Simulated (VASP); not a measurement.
# LaAs2Rh2 (P4/nmm) in VASP: single point with PBEsol

Aim: the single point of LaAs2Rh2 with PBEsol.

Everything below comes from runs of VASP 6.6.1. Logs are shortened: lines on timing, memory, paths and dates and some standing lists are left out, and cuts for length are marked.

### Step 1. The cell of the first run

Symmetry: P4/nmm, No. 129, tetragonal system. The conventional cell has a = 4.347 Å, b = 4.347 Å, c = 9.869 Å, α = 90.00°, β = 90.00°, γ = 90.00°. La (site symmetry 4mm) has 9 As at 3.26 to 3.84 Å and 9 Rh at 3.32 to 3.57 Å and 4 La at 4.35 Å within 4.4 Å. As (site symmetry -4m2) has 4 Rh at 2.46 Å and 4 As at 3.07 Å and 4 La at 3.26 Å within 3.3 Å. As (site symmetry 4mm) has 5 Rh at 2.46 to 2.55 Å and 4 La at 3.29 Å within 3.3 Å. Rh (site symmetry -4m2) has 4 As at 2.55 Å and 4 Rh at 3.07 Å and 4 La at 3.32 Å within 3.4 Å. Rh (site symmetry 4mm) has 5 As at 2.46 Å within 3.2 Å.

### Step 2. Single point, PBEsol

File INCAR:

```
SYSTEM = LaAs2Rh2
ALGO = Normal
EDIFF = 1E-6
ENCUT = 620
GGA = PS
GGA_COMPAT = .False.
ISIF = 2
ISMEAR = -1
LASPH = .True.
LCHARG = .False.
LMAXMIX = 6
LREAL = .False.
LWAVE = .False.
NBANDS = 86
NELM = 200
PREC = Accurate
SIGMA = 0.15
```

File KPOINTS:

```
k-points
0
Gamma
  6 6 3
  0 0 0
```

File POSCAR:

```
LaAs2Rh2
1.0
    4.3467990000      0.0000000000      0.0000000000
    0.0000000000      4.3467990000      0.0000000000
    0.0000000000      0.0000000000      9.8689310000
La As Rh
2 4 4
Direct
    1.0000000000      0.5000000000      0.2542700000
    0.5000000000      0.0000000000      0.7457300000
    1.0000000000      0.0000000000      0.5000000000
    0.5000000000      0.5000000000      0.5000000000
    1.0000000000      0.5000000000      0.8656580000
    0.5000000000      0.0000000000      0.1343420000
    1.0000000000      0.0000000000      0.0000000000
    0.5000000000      0.5000000000      0.0000000000
    1.0000000000      0.5000000000      0.6160610000
    0.5000000000      0.0000000000      0.3839390000
```

Potentials or basis: VASP PAW PBE potentials, release 64 (La, As_d, Rh_sv_GW).

Launch:

```
> cat potpaw_PBE.64/La/POTCAR potpaw_PBE.64/As_d/POTCAR potpaw_PBE.64/Rh_sv_GW/POTCAR > POTCAR
> mpirun -np 1 vasp_std > vasp.out
```

OUTCAR:

```text
SYSTEM = LaAs2Rh2
   EDIFF = 1E-6
   ENCUT = 620
   GGA = PS
   ISIF = 2
   ISMEAR = -1
   LASPH = .True.
   LREAL = .False.
   NELM = 200
   PREC = Accurate

 ion  position               nearest neighbor table
   1  0.000  0.500  0.254-   3 3.26   4 3.26   3 3.26   4 3.26   6 3.29   6 3.29   6 3.29   6 3.29

   2  0.500  0.000  0.746-   3 3.26   4 3.26   4 3.26   3 3.26   5 3.29   5 3.29   5 3.29   5 3.29

   3  0.000  0.000  0.500-   9 2.46  10 2.46   9 2.46  10 2.46   1 3.26   1 3.26   2 3.26   2 3.26

   4  0.500  0.500  0.500-   9 2.46  10 2.46  10 2.46   9 2.46   2 3.26   1 3.26   1 3.26   2 3.26

   5  0.000  0.500  0.866-   9 2.46   8 2.55   7 2.55   7 2.55   8 2.55   2 3.29   2 3.29   2 3.29
                             2 3.29
   6  0.500  0.000  0.134-  10 2.46   8 2.55   7 2.55   8 2.55   7 2.55   1 3.29   1 3.29   1 3.29
                             1 3.29
   7  0.000  0.000  0.000-   5 2.55   6 2.55   5 2.55   6 2.55
   8  0.500  0.500  0.000-   5 2.55   6 2.55   6 2.55   5 2.55
   9  0.000  0.500  0.616-   3 2.46   4 2.46   3 2.46   4 2.46   5 2.46
  10  0.500  0.000  0.384-   3 2.46   4 2.46   4 2.46   3 2.46   6 2.46

  LATTYP: Found a simple tetragonal cell.
 ALAT       =     4.3467990000
 C/A-ratio  =     2.2703904643

  Lattice vectors:

 A1 = (   4.3467990000,   0.0000000000,   0.0000000000)
 A2 = (   0.0000000000,   4.3467990000,   0.0000000000)
 A3 = (   0.0000000000,   0.0000000000,   9.8689310000)

Analysis of symmetry for initial positions (statically):
=====================================================================
 Subroutine PRICEL returns:
 Original cell was already a primitive cell.

 Routine SETGRP: Setting up the symmetry group for a
 simple tetragonal supercell.

 Subroutine GETGRP returns: Found 16 space group operations
 (whereof  8 operations were pure point group operations)
 out of a pool of 16 trial point group operations.

The static configuration has the point symmetry D_2d.
 The point group associated with its full space group is D_4h.

Analysis of symmetry for dynamics (positions and initial velocities):
=====================================================================
 Subroutine PRICEL returns:
 Original cell was already a primitive cell.

 Routine SETGRP: Setting up the symmetry group for a
 simple tetragonal supercell.

 Subroutine GETGRP returns: Found 16 space group operations
 (whereof  8 operations were pure point group operations)
 out of a pool of 16 trial point group operations.

The dynamic configuration has the point symmetry D_2d.
 The point group associated with its full space group is D_4h.

 Subroutine INISYM returns: Found 16 space group operations
 (whereof  8 operations are pure point group operations),
 and found     1 'primitive' translations

----------------------------------------------------------------------------------------

                                     Primitive cell

  volume of cell :     186.4701

  direct lattice vectors                    reciprocal lattice vectors
     4.346799000  0.000000000  0.000000000     0.230054346  0.000000000  0.000000000
     0.000000000  4.346799000  0.000000000     0.000000000  0.230054346  0.000000000
     0.000000000  0.000000000  9.868931000     0.000000000  0.000000000  0.101328097

  length of vectors
     4.346799000  4.346799000  9.868931000     0.230054346  0.230054346  0.101328097

  position of ions in fractional coordinates (direct lattice)
     0.000000000  0.500000000  0.254270000
     0.500000000  0.000000000  0.745730000
     0.000000000  0.000000000  0.500000000
     0.500000000  0.500000000  0.500000000
     0.000000000  0.500000000  0.865658000
     0.500000000  0.000000000  0.134342000
     0.000000000  0.000000000  0.000000000
     0.500000000  0.500000000  0.000000000
     0.000000000  0.500000000  0.616061000
     0.500000000  0.000000000  0.383939000

  ion indices of the primitive-cell ions
   primitive index   ion index
                 1           1
                 2           2
                 3           3
                 4           4
                 5           5
                 6           6
                 7           7
                 8           8
                 9           9
                10          10

----------------------------------------------------------------------------------------

 KPOINTS: k-points

Automatic generation of k-mesh.
 Grid dimensions read from file:
 generate k-points for:    6    6    3

 Generating k-lattice:

  Cartesian coordinates                     Fractional coordinates (reciprocal lattice)
     0.038342391  0.000000000  0.000000000     0.166666667  0.000000000  0.000000000
     0.000000000  0.038342391  0.000000000     0.000000000  0.166666667  0.000000000
     0.000000000  0.000000000  0.033776032     0.000000000  0.000000000  0.333333333

  Length of vectors
     0.038342391  0.038342391  0.033776032

  Shift w.r.t. Gamma in fractional coordinates (k-lattice)
     0.000000000  0.000000000  0.000000000

 Subroutine IBZKPT returns following result:
 ===========================================

 Found     20 irreducible k-points:

 Following reciprocal coordinates:
            Coordinates               Weight
  0.000000  0.000000  0.000000      1.000000
  0.166667  0.000000  0.000000      4.000000
  0.333333  0.000000  0.000000      4.000000
  0.500000  0.000000  0.000000      2.000000
  0.166667  0.166667  0.000000      4.000000
  0.333333  0.166667  0.000000      8.000000
[... 12 lines left out ...]
  0.500000  0.333333  0.333333      8.000000
  0.500000  0.500000  0.333333      2.000000
   k-points           NKPTS =     20   k-points in BZ     NKDIM =     20   number of bands    NBANDS=     86
   number of dos      NEDOS =    301   number of ions     NIONS =     10
   total plane-waves  NPLWV = 103680
   dimension x,y,z NGX =    36 NGY =   36 NGZ =   80
   dimension x,y,z NGXF=    72 NGYF=   72 NGZF=  160
   ions per type =               2   4   4
   NGX,Y,Z   is equivalent  to a cutoff of  13.77, 13.77, 13.48 a.u.
   NGXF,Y,Z  is equivalent  to a cutoff of  27.54, 27.54, 26.95 a.u.
 SYSTEM =  LaAs2Rh2
   PREC   = accura    normal or accurate (medium, high low for compatibility)
   ISTART =      0    job   : 0-new  1-cont  2-samecut
   ICHARG =      2    charge: 1-file 2-atom 10-const
   ISPIN  =      1    spin polarized calculation?
   LNONCOLLINEAR =      F non collinear calculations
   LSORBIT =      F    spin-orbit coupling
   LASPH  =      T    aspherical Exc in radial PAW
   ENCUT  =  620.0 eV  45.57 Ry    6.75 a.u.   8.83  8.83 20.04*2*pi/ulx,y,z
   NELM   =    200;   NELMIN=  2; NELMDL= -5     # of ELM steps
   EDIFF  = 0.1E-05   stopping-criterion for ELM
   LREAL  =      F    real-space projection
   EDIFFG = 0.1E-04   stopping-criterion for IOM
   NSW    =      0    number of steps for IOM
   IBRION =     -1    ionic relax: 0-MD 1-quasi-New 2-CG
   NFREE  =      0    steps in history (QN), initial steepest desc. (CG)
   ISIF   =      2    stress and relaxation
   ISYM   =      2    0-nonsym 1-usesym 2-fastsym
   POTIM  = 0.5000    time-step for ionic-motion
   TEBEG  =    0.0;   TEEND  =   0.0 temperature during run
   PSTRESS=    0.0 pullay stress
   NELECT =     150.0000    total number of electrons
   NUPDOWN=      -1.0000    fix difference up-down
   EMIN   =  10.00;   EMAX   =-10.00  energy-range for DOS
   EFERMI =   0.00;   METHOD = LEGACY
   ISMEAR =    -1;   SIGMA  =   0.15  broadening in eV -4-tet -1-fermi 0-gaus
   EFERMI_NEDOS =   21; number of points for ismear=-14 and -15
   IALGO  =     38    algorithm
   IMIX   =      4    mixing-type and parameters
     AMIX     =   0.40;   BMIX     =  1.00
     AMIX_MAG =   1.60;   BMIX_MAG =  1.00
  volume/ion in A,a.u.               =      18.65       125.84
  Fermi-wavevector in a.u.,A,eV,Ry     =   1.522540  2.877184 31.540066  2.318129
  Thomas-Fermi vector in A             =   2.631106
   LORBIT       =      0    0 simple, 1 ext, 2 COOP (PROOUT), +10 PAW based schemes
   GGA     = PS    functional components
   LHFCALC =     F    Hartree Fock is set to
   AEXX    =    0.0000 exact exchange contribution
   IVDW    =     0    specifies the selected vdW correction
   LEPSILON=     F    determine dielectric tensor
   LRPA    =     F    only Hartree local field effects (RPA)
 non-spin polarized calculation
  energy-cutoff  :      620.00
  volume of cell :      186.47
 maximum number of plane-waves:      6557
 NGX is ok and might be reduce to    36
   NGX = 17   NGY = 17   NGZ = 41

 number of electron     150.0000030 magnetization

 Free energy of the ion-electron system (eV)
  ---------------------------------------------------
  ext. energy  EPLUGINS =         0.00000000
  ---------------------------------------------------
  free energy    TOTEN  =       -70.48557576 eV

  energy without entropy =      -70.02313417  energy(sigma->0) =      -70.25435497

 E-fermi :   8.1952     XC(G=0): -12.1651

 val. band max:        8.1941979085   @ k =   0.1667   0.1667   0.0000
 cond. band min:       8.2007338125   @ k =   0.5000   0.0000   0.0000
 fundamental gap:      0.0065359041
 Fermi energy:         8.1952486407

 k-point     1 :       0.0000    0.0000    0.0000
  band No.  band energies     occupation
      1     -70.2163      2.00000
      2     -70.2157      2.00000
      3     -70.1141      2.00000
      4     -70.1011      2.00000
      5     -38.1913      2.00000
      6     -38.1913      2.00000
[... 78 lines left out ...]
     85      10.6058      0.00000
     86      10.7113      0.00000

 k-point     2 :       0.1667    0.0000    0.0000
  band No.  band energies     occupation
      1     -70.2162      2.00000
      2     -70.2157      2.00000
      3     -70.1132      2.00000
      4     -70.1020      2.00000
      5     -38.1915      2.00000
      6     -38.1909      2.00000
[... 1591 lines left out ...]
     85      10.6493      0.00000
     86      10.6513      0.00000

 k-point    20 :       0.5000    0.5000    0.3333
  band No.  band energies     occupation
      1     -70.2159      2.00000
      2     -70.2159      2.00000
      3     -70.1075      2.00000
      4     -70.1075      2.00000
      5     -38.1942      2.00000
      6     -38.1942      2.00000
[... 78 lines left out ...]
     85      10.6435      0.00000
     86      10.6435      0.00000

------------------------ aborting loop because EDIFF is reached ----------------------------------------

  FORCE on cell =-STRESS in cart. coord.  units (eV):
  Direction    XX          YY          ZZ          XY          YZ          ZX
  --------------------------------------------------------------------------------------
  -------------------------------------------------------------------------------------
  Total       -4.5116565     -4.5116565     -3.7991606      0.0000000      0.0000000      0.0000000
  in kB      -38.7647851    -38.7647851    -32.6429202      0.0000000      0.0000000      0.0000000
  external PRESSURE =     -36.7241635 kB  Pullay stress =       0.0000000 kB

 VOLUME and BASIS-vectors are now :
 -----------------------------------------------------------------------------
  energy-cutoff  :      620.00
  volume of cell :      186.47
      direct lattice vectors                 reciprocal lattice vectors
     4.346799000  0.000000000  0.000000000     0.230054346  0.000000000  0.000000000
     0.000000000  4.346799000  0.000000000     0.000000000  0.230054346  0.000000000
     0.000000000  0.000000000  9.868931000     0.000000000  0.000000000  0.101328097

 POSITION                                       TOTAL-FORCE (eV/Angst)
 -----------------------------------------------------------------------------------
      0.00000      2.17340      2.50937        -0.000000      0.000000      0.049269
      2.17340      0.00000      7.35956        -0.000000     -0.000000     -0.049269
      0.00000      0.00000      4.93447        -0.000000      0.000000      0.000000
      2.17340      2.17340      4.93447        -0.000000     -0.000000      0.000000
      0.00000      2.17340      8.54312         0.000000      0.000000      0.042464
      2.17340      0.00000      1.32581        -0.000000      0.000000     -0.042464
      0.00000      0.00000      0.00000        -0.000000     -0.000000      0.000000
      2.17340      2.17340      0.00000         0.000000      0.000000      0.000000
      0.00000      2.17340      6.07986         0.000000      0.000000      0.143222
      2.17340      0.00000      3.78907         0.000000     -0.000000     -0.143222
 -----------------------------------------------------------------------------------
    total drift:                                0.000000      0.000000      0.000000

  FREE ENERGIE OF THE ION-ELECTRON SYSTEM (eV)
  ---------------------------------------------------
  free  energy   TOTEN  =       -70.4855757618 eV

  energy  without entropy=      -70.0231341724  energy(sigma->0) =      -70.25435497
```

It took 24 min on 1 thread of Intel Xeon 6975P-C (Granite Rapids), shared host; peak memory 0.57 GiB.

Results:

```yaml
Free_energy: -70.4856 eV
Pressure: -3.7 GPa
Largest_force: 0.143 eV/Å
Band_gap_on_the_k_mesh: zero (bands 75 and 76 overlap by 1.74 eV)
```

Forces in eV/Å, atoms in the order of the input:
```
La   0.000  0.000  0.049
La   0.000  0.000 -0.049
As   0.000  0.000  0.000
As   0.000  0.000  0.000
As   0.000  0.000  0.042
As   0.000  0.000 -0.042
Rh   0.000  0.000  0.000
Rh   0.000  0.000  0.000
Rh   0.000  0.000  0.143
Rh   0.000  0.000 -0.143
```

Stress tensor (GPa, compression positive):
```
-3.88  0.00  0.00
 0.00 -3.88  0.00
 0.00  0.00 -3.26
```

Caveat: the cell stands under tension; the PAW data sets were made with another functional, which shifts forces and pressure a little; spin-orbit coupling is left out, which moves the levels of the heavy elements.
